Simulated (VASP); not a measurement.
# SiH4 on the (0 0 1) face of PtSe2, part 2 of 3

Does SiH4 stick to the (0 0 1) face of PtSe2, and does it stay whole? The molecule starts over a top site, inverted. The start is a cell from a database of measured crystal structures.

VASP 6.6.1, plane waves and PAW; the level of theory is named at each step.

So far. Step 4 (The free molecule): Energy at zero smearing: -18.86493 eV. Step 5 (The molecule on the surface): The run ended after 45 ionic steps, 1.235 eV below its first step, once the forces on the free atoms met EDIFFG = -0.05.

The database entry behind the starting cell has ideal inner coordinates that were not refined, so it need not match the best structure at ambient conditions.

### 6. Potential and states with the molecule

A static run like the clean slab's shows how the vacuum level shifts, by charge transfer, by any dipole of the adsorbate and by the slab's own rearrangement.

Input file INCAR:

```
SYSTEM = SiH4Pt4Se8
PREC = Normal
ENCUT = 300
EDIFF = 1E-06
NELM = 120
ISMEAR = 0
SIGMA = 0.05
LREAL = Auto
ALGO = Fast
GGA = PE
IVDW = 20
NBANDS = 86
LASPH = .TRUE.
LORBIT = 11
LWAVE = .FALSE.
LCHARG = .TRUE.
NCORE = 4
IDIPOL = 3
LDIPOL = .TRUE.
DIPOL = 0.5 0.5 0.475
LVHAR = .TRUE.
LVACPOTAV = .TRUE.
NEDOS = 1500
```

Input file POSCAR:

```
SiH4Pt4Se8
1.0
    7.4480012092      0.0000000000      0.0000000000
   -3.7240006046      6.4501582546      0.0000000000
    0.0000000000      0.0000000000     22.5172000000
Se Pt H Si
8 4 4 1
Direct
    0.3333333300      0.1666666700      0.3548398600
    0.3333333300      0.6666666700      0.3548398600
    0.8333333300      0.1666666700      0.3548398600
    0.8333333300      0.6666666700      0.3548398600
    0.1667298196      0.3334911717      0.4718530678
    0.1662413166      0.8332332965      0.4718008724
    0.6662444329      0.3337447574      0.4717437623
    0.6666343079      0.8321065066      0.4711720567
    0.9999333661      0.9999817497      0.4132401298
    0.9998294434      0.5000596072      0.4133699213
    0.5000010164      0.9999631662      0.4134532107
    0.4998087933      0.4997786415      0.4131511971
    0.6024116729      0.0566838767      0.6821813707
    0.6668783112      0.8098755780      0.6284846793
    0.4314825585      0.9177298719      0.5873284986
    0.8041183198      0.1614255755      0.5905896797
    0.6261036744      0.9860506574      0.6220587234
```

Input file KPOINTS:

```
Automatic mesh
0
Gamma
3 3 1
0 0 0
```

Potentials, in the order of the species: Se, Pt, H and Si (PBE family, release 64).

On the command line:

```
$ mpirun -np 4 vasp_std
```

Elapsed: 87 s, on 4 MPI ranks of Intel Xeon Platinum 8259CL at 2.50GHz (Skylake/Cascade Lake), shared host; peak memory 0.74 GiB; 4.6 min of CPU time.

This step gave:

```
electronic cycles                                 : 24
Fermi energy                                      : -2.708 eV
dipole moment                                     : 0, 0, -0.005029 e·Å
vacuum levels                                     : 2.741, 2.76 eV
ionisation potentials of the upper and lower face : 5.683, 5.702 eV
electron affinities of the upper and lower face   : 4.029, 4.048 eV
```

The density of states has structure finer than the step of the table below, so its rows give means over 0.5 eV, whole bins alone (the curve runs from -12.0 to 9.56 eV). Peaks (eV: height): total -4.79: 43.7, -2.85: 46.7, -2.26: 46.8, 1.79: 57.3; Se s -4.79: 0.686, -4.54: 0.686, -3.44: 0.914, 1.79: 1.25; Se p -1.41: 10.7, -0.65: 10.1, -0.06: 13.6, 1.79: 17.8; Pt s -5.63: 4.42, -2.26: 2.45, 5.51: 2.62, 6.35: 2.99; Pt p -1.41: 2.12, -0.65: 2.09, -0.06: 1.80, 8.38: 1.70.

Means over bins of 0.084 eV. Density of states against energy, zero at the valence-band top; means over each step; 7 of 9 lines; values in states/eV/cell:

| energy (eV) | total | Se s | Se p | Pt s | Pt p | Pt d | H s |
| --- | --- | --- | --- | --- | --- | --- | --- |
| -8.5 | 0 | 0 | 0 | 0 | 0 | 0 | 0 |
| -8.0 | 3.14 | 0.00200 | 0.00571 | 9.0e-4 | 4.1e-4 | 0.00278 | 0.604 |
| -7.5 | 0.847 | 5.2e-4 | 0.00154 | 2.4e-4 | 1.1e-4 | 7.4e-4 | 0.163 |
| -7.0 | 0 | 0 | 0 | 0 | 0 | 0 | 0 |
| -6.5 | 6.1e-4 | 5.7e-6 | 1.5e-4 | 1.1e-4 | 0 | 1.1e-4 | 0 |
| -6.0 | 1.45 | 0.0181 | 0.371 | 0.278 | 6.6e-4 | 0.275 | 3.7e-4 |
| -5.5 | 8.14 | 0.172 | 2.09 | 1.40 | 0.0611 | 1.69 | 0.00228 |
| -5.0 | 19.8 | 0.197 | 4.45 | 0.410 | 0.344 | 9.67 | 0.0117 |
| -4.5 | 12.6 | 0.280 | 2.94 | 0.490 | 0.177 | 5.80 | 0.00940 |
| -4.0 | 9.85 | 0.138 | 2.26 | 0.354 | 0.326 | 3.94 | 0.0298 |
| -3.5 | 20.1 | 0.393 | 4.08 | 0.312 | 0.590 | 9.82 | 0.0668 |
| -3.0 | 17.1 | 0.0229 | 0.628 | 0.0201 | 0.102 | 5.36 | 3.16 |
| -2.5 | 8.40 | 0.0909 | 0.429 | 0.301 | 0.0517 | 5.33 | 0.425 |
| -2.0 | 18.5 | 0.291 | 3.00 | 0.863 | 0.591 | 10.3 | 0.0453 |
| -1.5 | 9.59 | 0.133 | 3.26 | 0.0361 | 0.657 | 2.70 | 0.0220 |
| -1.0 | 7.73 | 0.0533 | 2.65 | 0.0348 | 0.602 | 2.51 | 0.00465 |
| -0.5 | 11.9 | 0.0457 | 4.26 | 0.0242 | 0.706 | 3.63 | 0.0252 |
| 0.0 | 10.6 | 0.00691 | 5.28 | 5.4e-4 | 0.620 | 1.45 | 0.0237 |
| 0.5 | 0 | 0 | 0 | 0 | 0 | 0 | 0 |
| 1.0 | 0 | 0 | 0 | 0 | 0 | 0 | 0 |
| 1.5 | 6.39 | 0.184 | 1.89 | 0.00955 | 0.0736 | 2.08 | 0.00450 |
| 2.0 | 13.4 | 0.332 | 4.27 | 0.0199 | 0.0585 | 4.39 | 0.0141 |
| 2.5 | 10.8 | 0.121 | 4.30 | 0.00712 | 0.0195 | 3.48 | 0.00408 |
| 3.0 | 1.46 | 0 | 0.650 | 0 | 7.9e-4 | 0.454 | 5.2e-5 |
| 3.5 | 0 | 0 | 0 | 0 | 0 | 0 | 0 |
| 4.0 | 0.00149 | 1.1e-4 | 1.9e-5 | 1.1e-4 | 0 | 0 | 0 |
| 4.5 | 1.66 | 0.0737 | 0.103 | 0.311 | 3.8e-4 | 0.0771 | 0.00333 |
| 5.0 | 6.11 | 0.128 | 0.270 | 0.608 | 0.164 | 0.0716 | 0.0682 |
| 5.5 | 13.8 | 0.259 | 0.851 | 1.21 | 0.188 | 0.153 | 0.260 |
| 6.0 | 14.2 | 0.207 | 0.777 | 0.837 | 0.240 | 0.157 | 0.301 |
| 6.5 | 14.9 | 0.303 | 0.973 | 1.00 | 0.569 | 0.235 | 0.0872 |
| 7.0 | 14.3 | 0.323 | 0.540 | 0.270 | 0.443 | 0.129 | 0.121 |
| 7.5 | 14.4 | 0.173 | 0.534 | 0.153 | 0.466 | 0.148 | 0.105 |
| 8.0 | 16.5 | 0.259 | 0.794 | 0.0941 | 1.02 | 0.225 | 0.0903 |
| 8.5 | 18.6 | 0.172 | 0.566 | 0.0636 | 0.851 | 0.283 | 0.116 |
| 9.0 | 5.56 | 0.0450 | 0.146 | 0.0202 | 0.153 | 0.0885 | 0.0947 |

Zero at the Fermi level. The planar average of the electrostatic potential by height:

```csv
height (Å),planar average of the electrostatic potential (eV)
0,5.47
1,5.47
2,5.47
3,5.47
4,5.47
5,5.46
6,5.33
7,3.16
8,-7.30
9,-10.0
10,-8.52
11,-5.32
12,4.65
13,4.36
14,1.57
15,4.69
16,5.33
17,5.45
18,5.45
19,5.45
20,5.45
21,5.45
22,5.46
```

Density of states in the PAW spheres, an atom over height of the layer and energy from the Fermi level.

Ten even steps from '0' (0.00 states/eV) to '9' (3.57 states/eV), each cell a mean:
```
00000000
00000000
21200000
13100000
12100000
12100000
01000000
19100000
03000000
03023632
05000000
16100000
02000000
13100000
29200000
02000000
02000000
00000000
00000000
00000000
00000000
00000000
```
Columns: height of the layer (Å) from 8 to 15.4 (not evenly spaced); rows upwards: energy from the Fermi level (eV) from -7.9 to 0.5.

Force by atom:

```csv
atom,x (eV/Å),y (eV/Å),z (eV/Å),size
Se1,0.0099,-0.0235,-0.0294,0.0389
Se2,-0.0352,0.0124,-0.0346,0.0508
Se3,-0.0220,0.0085,-0.0249,0.0343
Se4,0.0167,-0.0042,-0.0539,0.0566
Se5,0.0099,-0.0079,0.0175,0.0215
Se6,-0.0125,0.0037,0.0178,0.0221
Se7,-0.0083,0.0095,0.0163,0.0206
Se8,0.0092,0.0106,0.0299,0.0330
Pt9,0.0208,0.0111,0.0150,0.0280
Pt10,0.0128,-0.0103,0.0110,0.0198
Pt11,-0.0071,-0.0032,-0.0233,0.0245
Pt12,-0.0066,-0.0302,-0.0072,0.0318
H13,-0.0038,0.0110,0.0189,0.0222
H14,-0.0174,0.0052,-0.0051,0.0189
H15,0.0173,0.0120,0.0142,0.0254
H16,-0.0038,-0.0128,0.0229,0.0265
Si17,0.0199,0.0082,0.0149,0.0262
```

Electrostatic potential energy in the ca plane at fractional y = 0.161, with atoms of Se and H within 0.2 Å of it. With pseudopotentials it is smooth inside the atoms' cores, unlike the true potential.

Ten even steps from '0' (-32 eV) to '9' (3 eV), each cell a mean:
```
99999999987557888889999999999999999999999999
99999999961002789999999999999999999999999999
99999999840000589999999998689999999999999999
99999999830100489999999996258999999999999999
99999999860001689999999997468899999999999999
99999999986346888999999999887889999999999999
99999999998888878888899999988899999999999999
99999999999988766777899999988999999999999999
99999999999998756777899999999999999999999999
99999999999888777888899999999999999999999999
99999999987557888889999999999999999999999999
99999999961002789999999999999999999999999999
99999999840000589999999999999999999999999999
99999999830100489999999999999999999999999999
99999999860001689999999999999999999999999999
99999999986346888999999999999999999999999999
99999999998888878888899999999999999999999999
99999999999988766777899999999999999999999999
99999999999998756777899999999999999999999999
99999999999888777888899999999999999999999999
```
Columns run along c (16.0 Å, from fractional 0.17 to 0.88 of the cell; values clipped at the 3rd and 97th percentile), rows up along a (7.4 Å). Atoms in or near the plane, at fractional coordinates: Se at (0.35, 0.33), Se at (0.35, 0.83), H at (0.59, 0.80).

Valence density in the ca plane at fractional y = 0.161, with atoms of Se and H within 0.2 Å of it. It is the smooth field of the valence electrons, not physical close to the nuclei.

Ten steps, logarithmic in the rise over the least value, from '0' (0.0 e/Å³) to '9' (1.3 e/Å³), each cell a mean:
```
00000000000000012467887766555432112221100000
00000000000000013678888755443321234543210000
00000000000000124788678754332211257875321100
00000000000000124788578754322212368986432210
00000000000000024688888754433222358987544321
00000000000000013567887765554432346776555432
00000000000000001345677777766542234555556542
00000000000000001234567788777643223344455532
00000000000000001123457888877643212222333321
00000000000000001245667777776542111111122110
00000000000000012467887766555432100000000000
00000000000000013678888755443321000000000000
00000000000000124788678754332211000000000000
00000000000000124788578754322211000000000000
00000000000000024688888754433221000000000000
00000000000000013567887765554432100000000000
00000000000000001345677777766542100000000000
00000000000000001234567788777643100000000000
00000000000000001123457888877643100000000000
00000000000000001245667777776542110000000000
```
Columns run along c (16.0 Å, from fractional 0.03 to 0.74 of the cell), rows up along a (7.4 Å). Atoms in or near the plane, at fractional coordinates: Se at (0.35, 0.33), Se at (0.35, 0.83), H at (0.59, 0.80).

The map of layer states is cut here 0.5 eV above the Fermi level, so it leaves out the states above that.

At the end the adsorbate's closest contact with the slab is H-Se at 3.13 Å, 1.75 Å to the side of the slab's atom, and its lowest atom lies 2.60 Å above the highest atom of the slab.

The vacuum level lies 5.68 eV above the highest filled level at the upper face; both faces agree, as the slab has next to no dipole.

The program found no field-free point at its default tolerance, but its printed level agrees with the flat part of the planar average.

### 7. Derived quantities

This step: slab, PBE + TS; plane waves and PAW (VASP 6.6.1).

No new run; the numbers come from the runs before.

This step gave:

- adsorption energy: -0.1967 eV
- highest filled level below the vacuum, with the molecule: 5.683 eV
- shortest molecule-surface distance: 3.134 Å
- nearest pair: H-Se
- change of that level's depth: -0.009400 eV
- ionisation potential at the upper face: 5.693 eV

Adsorption energy = -77.769 eV (slab with the molecule) less -58.707 eV (clean slab) less -18.865 eV (free molecule), all at zero smearing; the cell's area is 48.0 Å².

### 8. Other level, slab with the molecule, functional PBE, disp none

This step: PBE; plane waves and PAW (Se, Pt, H, Si) (VASP 6.6.1).

To see how far the binding hangs on the functional, the three energies are taken again at other levels, on the geometries at hand.

Input file INCAR:

```
SYSTEM = SiH4Pt4Se8
PREC = Normal
ENCUT = 300
EDIFF = 1E-05
NELM = 120
ISMEAR = 0
SIGMA = 0.05
LREAL = Auto
ALGO = Fast
GGA = PE
NBANDS = 65
LASPH = .TRUE.
LORBIT = 11
LWAVE = .FALSE.
LCHARG = .FALSE.
NCORE = 4
IDIPOL = 3
LDIPOL = .TRUE.
DIPOL = 0.5 0.5 0.475
ISYM = 0
```

POSCAR is that of step 6.

KPOINTS is that of step 6.

On the command line:

```
$ mpirun -np 4 vasp_std
```

Elapsed: 45 s, on 4 MPI ranks; peak memory 0.72 GiB; 2.3 min of CPU time.

This step gave:

```yaml
electronic_cycles: 21
free_energy_toten: -76.0307 eV
fermi_energy: -2.675 eV
dipole_moment: 0, 0, -0.004761 e·Å
```

Force by atom:

```
atom  x (eV/Å)  y (eV/Å)  z (eV/Å)    size
 Se1    0.0095   -0.0233   -0.0457  0.0522
 Se2   -0.0355    0.0118   -0.0515  0.0637
 Se3   -0.0217    0.0090   -0.0423  0.0484
 Se4    0.0170   -0.0044   -0.0704  0.0726
 Se5    0.0122   -0.0079    0.0160  0.0216
 Se6   -0.0138    0.0026    0.0210  0.0252
 Se7   -0.0039    0.0109    0.0224  0.0252
 Se8   -0.0027    0.0234    0.0732  0.0769
 Pt9    0.0242    0.0110    0.0021  0.0267
Pt10    0.0127   -0.0085   -0.0004  0.0153
Pt11   -0.0111   -0.0027   -0.0513  0.0526
Pt12   -0.0064   -0.0321   -0.0171  0.0369
 H13   -0.0010    0.0081    0.0161  0.0181
 H14   -0.0232    0.0120    0.0045  0.0265
 H15    0.0235    0.0093    0.0263  0.0365
 H16   -0.0101   -0.0191    0.0307  0.0375
Si17    0.0304   -0.0001    0.0664  0.0731
```

Energy at zero smearing: -76.0307 eV, to be combined with the other two runs at this level.

### 9. Other level, clean slab, functional PBE, disp none

This step: PBE; plane waves and PAW (Se, Pt) (VASP 6.6.1).

System of this step: PtSe2. The cell holds 12 atoms: 8 Se and 4 Pt. Cell: a = 7.448 Å, b = 7.448 Å, c = 22.517 Å, α = 90.0°, β = 90.0°, γ = 120.0°. It derives from PtSe2. Vacuum lies along c.

Input file INCAR:

```
SYSTEM = PtSe2
PREC = Normal
ENCUT = 300
EDIFF = 1E-05
NELM = 120
ISMEAR = 0
SIGMA = 0.05
LREAL = Auto
ALGO = Fast
GGA = PE
NBANDS = 56
LASPH = .TRUE.
LORBIT = 11
LWAVE = .FALSE.
LCHARG = .FALSE.
NCORE = 4
IDIPOL = 3
LDIPOL = .TRUE.
DIPOL = 0.5 0.5 0.413
```

Input file POSCAR:

```
PtSe2
1.0
    7.4480012092      0.0000000000      0.0000000000
   -3.7240006046      6.4501582546      0.0000000000
    0.0000000000      0.0000000000     22.5172000000
Se Pt
8 4
Direct
    0.3333333300      0.1666666700      0.3548398600
    0.3333333300      0.6666666700      0.3548398600
    0.8333333300      0.1666666700      0.3548398600
    0.8333333300      0.6666666700      0.3548398600
    0.1666666700      0.3333333300      0.4719982328
    0.1666666700      0.8333333300      0.4719982328
    0.6666666700      0.3333333300      0.4719982328
    0.6666666700      0.8333333300      0.4719982328
    0.0000000000      0.0000000000      0.4134518144
    0.0000000000      0.5000000000      0.4134518144
    0.5000000000      0.0000000000      0.4134518144
    0.5000000000      0.5000000000      0.4134518144
```

KPOINTS is that of step 8.

Potentials, in the order of the species: Se and Pt (PBE family, release 64).

On the command line:

```
$ mpirun -np 4 vasp_std
```

Wall time 25 s (4 MPI ranks); peak memory 0.68 GiB; 78 s of CPU time.

This step gave:

| Quantity | Value |
| --- | --- |
| electronic cycles | 20 |
| electrons | 88 |
| free energy (TOTEN) | -57.1919 eV |
| Fermi energy | -2.974 eV |
| dipole moment | 0, 0, 6.70e-5 e·Å |
| gap on the k-mesh | 1.639 eV |
| least direct gap on the k-mesh | 1.708 eV |

Energy at zero smearing: -57.1919 eV, to be combined with the other two runs at this level.

### 10. Other level, free molecule, functional PBE, disp none

This step: PBE; plane waves and PAW (H, Si) (VASP 6.6.1).

System of this step: SiH4. The cell holds 5 atoms: 4 H and 1 Si. Cell: a = 14.000 Å, b = 14.500 Å, c = 14.000 Å, α = 90.0°, β = 90.0°, γ = 90.0°. Vacuum lies along a, b and c.

Input file INCAR:

```
SYSTEM = SiH4
PREC = Normal
ENCUT = 300
EDIFF = 1E-05
NELM = 120
ISMEAR = 0
SIGMA = 0.01
LREAL = Auto
ALGO = Fast
GGA = PE
NBANDS = 10
LORBIT = 11
LWAVE = .FALSE.
LCHARG = .FALSE.
NCORE = 4
LASPH = .TRUE.
ISYM = 0
```

Input file POSCAR:

```
SiH4
1.0
   14.0000000000      0.0000000000      0.0000000000
    0.0000000000     14.5000000000      0.0000000000
    0.0000000000      0.0000000000     14.0000000000
H Si
4 1
Direct
    0.5127051447      0.4874243449      0.5713671426
    0.5840681610      0.4189775166      0.4291079522
    0.4156073734      0.4619701142      0.4291042096
    0.5383840080      0.5813446145      0.4291073238
    0.5126903029      0.4874321397      0.4646633818
```

Input file KPOINTS:

```
Automatic mesh
0
Gamma
1 1 1
0 0 0
```

The projector-augmented-wave data sets are H and Si (PBE family, release 64).

On the command line:

```
$ mpirun -np 4 vasp_gam
```

Run time: 9.6 s. Hardware: 4 MPI ranks; peak memory 0.82 GiB.

This step gave:

* electronic cycles: 18
* electrons: 8
* free energy (TOTEN): -18.86 eV
* gap between the highest filled and lowest empty level: 7.901 eV

Energy at zero smearing: -18.8583 eV, to be combined with the other two runs at this level.

### 11. Other level, slab with the molecule, functional PBE, disp D3(BJ)

This step: PBE with D3(BJ); plane waves and PAW (Se, Pt, H, Si) (VASP 6.6.1).

System of this step: SiH4Pt4Se8. The cell holds 17 atoms: 8 Se, 4 Pt, 4 H and 1 Si. Cell: a = 7.448 Å, b = 7.448 Å, c = 22.517 Å, α = 90.0°, β = 90.0°, γ = 120.0°. It derives from PtSe2. Vacuum lies along c.

Input file INCAR:

```
SYSTEM = SiH4Pt4Se8
PREC = Normal
ENCUT = 300
EDIFF = 1E-05
NELM = 120
ISMEAR = 0
SIGMA = 0.05
LREAL = Auto
ALGO = Fast
GGA = PE
IVDW = 12
NBANDS = 65
LASPH = .TRUE.
LORBIT = 11
LWAVE = .FALSE.
LCHARG = .FALSE.
NCORE = 4
IDIPOL = 3
LDIPOL = .TRUE.
DIPOL = 0.5 0.5 0.475
ISYM = 0
```

Input file POSCAR:

```
SiH4Pt4Se8
1.0
    7.4480012092      0.0000000000      0.0000000000
   -3.7240006046      6.4501582546      0.0000000000
    0.0000000000      0.0000000000     22.5172000000
Se Pt H Si
8 4 4 1
Direct
    0.3333333300      0.1666666700      0.3548398600
    0.3333333300      0.6666666700      0.3548398600
    0.8333333300      0.1666666700      0.3548398600
    0.8333333300      0.6666666700      0.3548398600
    0.1667298196      0.3334911717      0.4718530678
    0.1662413166      0.8332332965      0.4718008724
    0.6662444329      0.3337447574      0.4717437623
    0.6666343079      0.8321065066      0.4711720567
    0.9999333661      0.9999817497      0.4132401298
    0.9998294434      0.5000596072      0.4133699213
    0.5000010164      0.9999631662      0.4134532107
    0.4998087933      0.4997786415      0.4131511971
    0.6024116729      0.0566838767      0.6821813707
    0.6668783112      0.8098755780      0.6284846793
    0.4314825585      0.9177298719      0.5873284986
    0.8041183198      0.1614255755      0.5905896797
    0.6261036744      0.9860506574      0.6220587234
```

Input file KPOINTS:

```
Automatic mesh
0
Gamma
3 3 1
0 0 0
```

Potentials, in the order of the species: Se, Pt, H and Si (PBE family, release 64).

On the command line:

```
$ mpirun -np 4 vasp_std
```

Wall time 45 s (4 MPI ranks); peak memory 0.75 GiB; 2.4 min of CPU time.

Energy at zero smearing: -79.8918 eV, to be combined with the other two runs at this level.

### 12. Other level, clean slab, functional PBE, disp D3(BJ)

This step: PBE with D3(BJ); plane waves and PAW (Se, Pt) (VASP 6.6.1).

System of this step: PtSe2. The cell holds 12 atoms: 8 Se and 4 Pt. Its edges and angles: a = 7.448 Å, b = 7.448 Å, c = 22.517 Å, α = 90.0°, β = 90.0°, γ = 120.0°. It derives from PtSe2. Vacuum lies along c.

Input file INCAR:

```
SYSTEM = PtSe2
PREC = Normal
ENCUT = 300
EDIFF = 1E-05
NELM = 120
ISMEAR = 0
SIGMA = 0.05
LREAL = Auto
ALGO = Fast
GGA = PE
IVDW = 12
NBANDS = 56
LASPH = .TRUE.
LORBIT = 11
LWAVE = .FALSE.
LCHARG = .FALSE.
NCORE = 4
IDIPOL = 3
LDIPOL = .TRUE.
DIPOL = 0.5 0.5 0.413
```

Input file POSCAR:

```
PtSe2
1.0
    7.4480012092      0.0000000000      0.0000000000
   -3.7240006046      6.4501582546      0.0000000000
    0.0000000000      0.0000000000     22.5172000000
Se Pt
8 4
Direct
    0.3333333300      0.1666666700      0.3548398600
    0.3333333300      0.6666666700      0.3548398600
    0.8333333300      0.1666666700      0.3548398600
    0.8333333300      0.6666666700      0.3548398600
    0.1666666700      0.3333333300      0.4719982328
    0.1666666700      0.8333333300      0.4719982328
    0.6666666700      0.3333333300      0.4719982328
    0.6666666700      0.8333333300      0.4719982328
    0.0000000000      0.0000000000      0.4134518144
    0.0000000000      0.5000000000      0.4134518144
    0.5000000000      0.0000000000      0.4134518144
    0.5000000000      0.5000000000      0.4134518144
```

KPOINTS is that of step 11.

The projector-augmented-wave data sets are Se and Pt (PBE family, release 64).

On the command line:

```
$ mpirun -np 4 vasp_std
```

Wall time 26 s (4 MPI ranks); peak memory 0.71 GiB.

Energy at zero smearing: -60.7467 eV, to be combined with the other two runs at this level.

### 13. Other level, free molecule, functional PBE, disp D3(BJ)

This step: PBE with D3(BJ); plane waves and PAW (H, Si) (VASP 6.6.1).

System of this step: SiH4. The cell holds 5 atoms: 4 H and 1 Si. Its edges and angles: a = 14.000 Å, b = 14.500 Å, c = 14.000 Å, α = 90.0°, β = 90.0°, γ = 90.0°. Vacuum lies along a, b and c.

Input file INCAR:

```
SYSTEM = SiH4
PREC = Normal
ENCUT = 300
EDIFF = 1E-05
NELM = 120
ISMEAR = 0
SIGMA = 0.01
LREAL = Auto
ALGO = Fast
GGA = PE
IVDW = 12
NBANDS = 10
LORBIT = 11
LWAVE = .FALSE.
LCHARG = .FALSE.
NCORE = 4
LASPH = .TRUE.
ISYM = 0
```

Input file POSCAR:

```
SiH4
1.0
   14.0000000000      0.0000000000      0.0000000000
    0.0000000000     14.5000000000      0.0000000000
    0.0000000000      0.0000000000     14.0000000000
H Si
4 1
Direct
    0.5127051447      0.4874243449      0.5713671426
    0.5840681610      0.4189775166      0.4291079522
    0.4156073734      0.4619701142      0.4291042096
    0.5383840080      0.5813446145      0.4291073238
    0.5126903029      0.4874321397      0.4646633818
```

Input file KPOINTS:

```
Automatic mesh
0
Gamma
1 1 1
0 0 0
```

PAW data sets: H and Si (PBE family, release 64).

On the command line:

```
$ mpirun -np 4 vasp_gam
```

Wall time 10 s (4 MPI ranks); peak memory 0.87 GiB; 32 s of CPU time.

Energy at zero smearing: -18.9072 eV, to be combined with the other two runs at this level.

[end of part 2 of 3]

[Lines on the potential files, build, host, timing and source positions are cut from VASP's logs without a mark.]

[Logs are printed without paths, hosts, clocks, repeated set-up lines and the standing remarks that a program may print on its own settings, such as how far it seeks lower states.]

[Hosts, paths, dates, database ids (printed as entryN), source tags and the programs' standing remarks are cut or masked in the printed files.]

[Runs that stopped without an error message from VASP are left out.]

[In band tables of VASP the shares of atoms and orbitals are scaled to a sum of 1 inside the atoms' spheres.]
